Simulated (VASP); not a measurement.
# Ga2Cu (P4/mmm) in VASP: a series of runs, part 2 of 2

VASP 6.6.1.

### Step 3. Single point, PBEsol+D3(BJ)+U (volume scaled by 0.96)

The input, INCAR:

```
ALGO = Normal ; EDIFF = 1E-7
ENCUT = 520 ; GGA = PS
ISIF = 2 ; ISMEAR = -1
IVDW = 12 ; LASPH = T
LCHARG = F ; LDAU = T
LDAUJ = 0 0 ; LDAUL = -1 2
LDAUPRINT = 1 ; LDAUTYPE = 2
LDAUU = 0 2 ; LMAXMIX = 4
LREAL = F ; LWAVE = F
NBANDS = 26 ; NELM = 150
PREC = Accurate ; SIGMA = 0.1
```

The input, KPOINTS:

```
k-points
0
Gamma
  9 9 5
```

The input, POSCAR:

```
Ga2Cu
1.0
    2.7917520681      0.0000000000      0.0000000000
    0.0000000000      2.7917520681      0.0000000000
    0.0000000000      0.0000000000      5.7600849208
Ga Cu
2 1
Direct
    0.5000000000      0.5000000000      0.7050000000
    0.5000000000      0.5000000000      0.2950000000
    0.0000000000      0.0000000000      0.0000000000
```

Potentials or basis: VASP PAW PBE potentials, release 64 (Ga_d, Cu).

The run is started by

```console
> cat potpaw_PBE.64/Ga_d/POTCAR potpaw_PBE.64/Cu/POTCAR > POTCAR
> mpirun -np 1 vasp_std > vasp.out
```

OUTCAR:

```text
EDIFF = 1E-7
   ENCUT = 520
   GGA = PS
   ISIF = 2
   ISMEAR = -1
   IVDW = 12
   LASPH = T
   LREAL = F
   NELM = 150
   PREC = Accurate
 IVDW          = 12

 ion  position               nearest neighbor table
   1  0.500  0.500  0.705-   2 2.36   3 2.60   3 2.60   3 2.60   3 2.60
   2  0.500  0.500  0.295-   1 2.36   3 2.60   3 2.60   3 2.60   3 2.60
   3  0.000  0.000  0.000-   1 2.60   2 2.60   1 2.60   2 2.60   1 2.60   2 2.60   1 2.60   2 2.60

  LATTYP: Found a simple tetragonal cell.
 ALAT       =     2.7917520681
 C/A-ratio  =     2.0632508834

  Lattice vectors:

 A1 = (   2.7917520681,   0.0000000000,   0.0000000000)
 A2 = (   0.0000000000,   2.7917520681,   0.0000000000)
 A3 = (   0.0000000000,   0.0000000000,   5.7600849208)

Analysis of symmetry for initial positions (statically):
=====================================================================
 Subroutine PRICEL returns:
 Original cell was already a primitive cell.

 Routine SETGRP: Setting up the symmetry group for a
 simple tetragonal supercell.

 Subroutine GETGRP returns: Found 16 space group operations
 (whereof 16 operations were pure point group operations)
 out of a pool of 16 trial point group operations.

The static configuration has the point symmetry D_4h.

Analysis of symmetry for dynamics (positions and initial velocities):
=====================================================================
 Subroutine PRICEL returns:
[... 178 lines left out ...]
  o =  0.9129  v =  0.0000  0.0000  0.0000  0.0000  0.0000  0.0000  0.8696  0.0000 -0.4937 -0.0000      0.0000  0.0000  0.0000  0.0000  0.0000  0.0000  0.0000  0.0000  0.0000  0.0000
  o =  0.9262  v =  0.0000  0.0000  0.0000  0.0000  0.0000  1.0000  0.0000  0.0000  0.0000  0.0000      0.0000  0.0000  0.0000  0.0000  0.0000  0.0000  0.0000  0.0000  0.0000  0.0000
  o =  0.9262  v =  1.0000  0.0000  0.0000  0.0000  0.0000  0.0000  0.0000  0.0000  0.0000  0.0000      0.0000  0.0000  0.0000  0.0000  0.0000  0.0000  0.0000  0.0000  0.0000  0.0000
  o =  0.9345  v =  0.0000  0.0000  0.0000  0.0000  0.0000  0.0000 -0.0000  1.0000 -0.0000 -0.0000      0.0000  0.0000  0.0000  0.0000  0.0000  0.0000  0.0000  0.0000  0.0000  0.0000
  o =  0.9345  v =  0.0000 -0.0000  1.0000 -0.0000 -0.0000  0.0000  0.0000  0.0000  0.0000  0.0000      0.0000  0.0000  0.0000  0.0000  0.0000  0.0000  0.0000  0.0000  0.0000  0.0000
  o =  0.9351  v =  0.0000  0.0000  0.0000  0.0000  1.0000  0.0000  0.0000  0.0000  0.0000  0.0000      0.0000  0.0000  0.0000  0.0000  0.0000  0.0000  0.0000  0.0000  0.0000  0.0000
  o =  0.9351  v =  0.0000  0.0000  0.0000  0.0000  0.0000  0.0000  0.0000  0.0000  0.0000  1.0000      0.0000  0.0000  0.0000  0.0000  0.0000  0.0000  0.0000  0.0000  0.0000  0.0000

 number of electron      36.9999986 magnetization

 Free energy of the ion-electron system (eV)
  ---------------------------------------------------
  ext. energy  EPLUGINS =         0.00000000
  ---------------------------------------------------
  free energy    TOTEN  =       -10.55595850 eV

  energy without entropy =      -10.53153871  energy(sigma->0) =      -10.54374861

 E-fermi :   6.7689     XC(G=0): -12.0513

 val. band max:        6.6928208689   @ k =   0.4444   0.1111   0.0000
 cond. band min:       6.8034449342   @ k =   0.3333   0.1111   0.4000
 fundamental gap:      0.1106240653
 Fermi energy:         6.7688772262

 k-point     1 :       0.0000    0.0000    0.0000
  band No.  band energies     occupation
      1      -8.4806      2.00000
      2      -8.3827      2.00000
      3      -8.3177      2.00000
      4      -8.1085      2.00000
      5      -8.1085      2.00000
      6      -7.9936      2.00000
[... 685 lines left out ...]
     25      17.9260      0.00000
     26      18.5280      0.00000

 [... further k-points ...]

------------------------ aborting loop because EDIFF is reached ----------------------------------------

 Edisp (eV)   -1.16167

 E8    (eV) :    -0.7888

  FORCE on cell =-STRESS in cart. coord.  units (eV):
  Direction    XX          YY          ZZ          XY          YZ          ZX
  --------------------------------------------------------------------------------------
  -------------------------------------------------------------------------------------
  Total      -1.53939    -1.53939    -0.37193     0.00000     0.00000     0.00000
  in kB     -54.93858   -54.93858   -13.27372     0.00000     0.00000     0.00000
  external pressure =      -41.05 kB  Pullay stress =        0.00 kB

 VOLUME and BASIS-vectors are now :
 -----------------------------------------------------------------------------
  energy-cutoff  :      520.00
  volume of cell :       44.89
      direct lattice vectors                 reciprocal lattice vectors
     2.791752068  0.000000000  0.000000000     0.358197997  0.000000000  0.000000000
     0.000000000  2.791752068  0.000000000     0.000000000  0.358197997  0.000000000
     0.000000000  0.000000000  5.760084921     0.000000000  0.000000000  0.173608552

 POSITION                                       TOTAL-FORCE (eV/Angst)
 -----------------------------------------------------------------------------------
      1.39588      1.39588      4.06086         0.000000     -0.000000      1.036135
      1.39588      1.39588      1.69923        -0.000000      0.000000     -1.036135
      0.00000      0.00000      0.00000        -0.000000     -0.000000      0.000000
 -----------------------------------------------------------------------------------
    total drift:                                0.000000     -0.000000      0.000000

  FREE ENERGIE OF THE ION-ELECTRON SYSTEM (eV)
  ---------------------------------------------------
  free  energy   TOTEN  =       -11.7176245267 eV

  energy  without entropy=      -11.6932047401  energy(sigma->0) =      -11.70541463
```

OSZICAR:

```text
N       E                     dE             d eps       ncg     rms          rms(c)
DAV:   1     0.232518649926E+03    0.23252E+03   -0.17673E+04  2540   0.271E+03
DAV:   2     0.116172457899E+02   -0.22090E+03   -0.21272E+03  2396   0.439E+02
DAV:   3    -0.114888868663E+02   -0.23106E+02   -0.22796E+02  2670   0.136E+02
DAV:   4    -0.119352612234E+02   -0.44637E+00   -0.44537E+00  2900   0.206E+01
DAV:   5    -0.119468648858E+02   -0.11604E-01   -0.11601E-01  3034   0.342E+00    0.102E+01
DAV:   6    -0.124357074439E+02   -0.48884E+00   -0.21924E+01  2958   0.939E+01    0.802E+00
DAV:   7    -0.105925849493E+02    0.18431E+01   -0.55686E+00  3210   0.504E+01    0.126E+00
DAV:   8    -0.106029797341E+02   -0.10395E-01   -0.79918E-01  3500   0.156E+01    0.172E+00
DAV:   9    -0.105553948282E+02    0.47585E-01   -0.22793E-01  3058   0.916E+00    0.107E-01
DAV:  10    -0.105559698039E+02   -0.57498E-03   -0.10957E-02  3040   0.114E+00    0.454E-02
DAV:  11    -0.105559566031E+02    0.13201E-04   -0.29768E-04  3576   0.221E-01    0.160E-02
DAV:  12    -0.105559583613E+02   -0.17582E-05   -0.25095E-05  3436   0.790E-02    0.239E-03
DAV:  13    -0.105559586413E+02   -0.28002E-06   -0.25946E-06  2816   0.169E-02    0.145E-03
DAV:  14    -0.105559585307E+02    0.11067E-06   -0.19940E-07  1856   0.754E-03    0.206E-04
DAV:  15    -0.105559584983E+02    0.32363E-07   -0.26268E-08  1374   0.194E-03
   1 F= -.11717625E+02 E0= -.11705415E+02  d E =-.244198E-01
```

stdout:

```text
POSCAR found type information on POSCAR GaCu
 POSCAR found :  2 types and       3 ions
 scaLAPACK will be used
 -----------------------------------------------------------------------------
|                                                                             |
|                                                                             |
|     You enforced a specific xc type in the INCAR file but a different       |
|     I HOPE YOU KNOW WHAT YOU ARE DOING!                                     |
|                                                                             |
 -----------------------------------------------------------------------------

 LDA part: xc-table for (Slater+PW92), standard interpolation
 POSCAR, INCAR and KPOINTS ok, starting setup
 FFT: planning ... GRIDC
 FFT: planning ... GRID_SOFT
 FFT: planning ... GRID
 WAVECAR not read
 entering main loop
```

Wall time 46 s (1 thread of Intel Xeon Platinum 8488C (Sapphire Rapids), shared host); peak memory 0.2 GiB.

Results:

```yaml
Free_energy: -11.7176 eV
Pressure: -4.1 GPa
Largest_force: 1.036 eV/Å
Band_gap_on_the_k_mesh: none (metal or under the smearing width)
Dispersion_energy_per_atom: -0.387 eV
```

Forces on the atoms (eV/Å):
```
Ga   0.000  0.000  1.036
Ga   0.000  0.000 -1.036
Cu   0.000  0.000  0.000
```

Eigenvalues of the final occupation matrices:
| site | spin | trace | eigenvalues |
| --- | --- | --- | --- |
| site 3 d | 1 | 4.62 | 0.91 0.91 0.93 0.93 0.94 |
| site 3 d | 2 | 4.62 | 0.91 0.91 0.93 0.93 0.94 |

Caveat: the PAW data sets were made with another functional, which shifts forces and pressure a little; U without spin polarisation on a metal has little footing; pairwise dispersion overbinds metals, which lowers pressure and volume; the U is typed as a test and isn't derived for this compound.
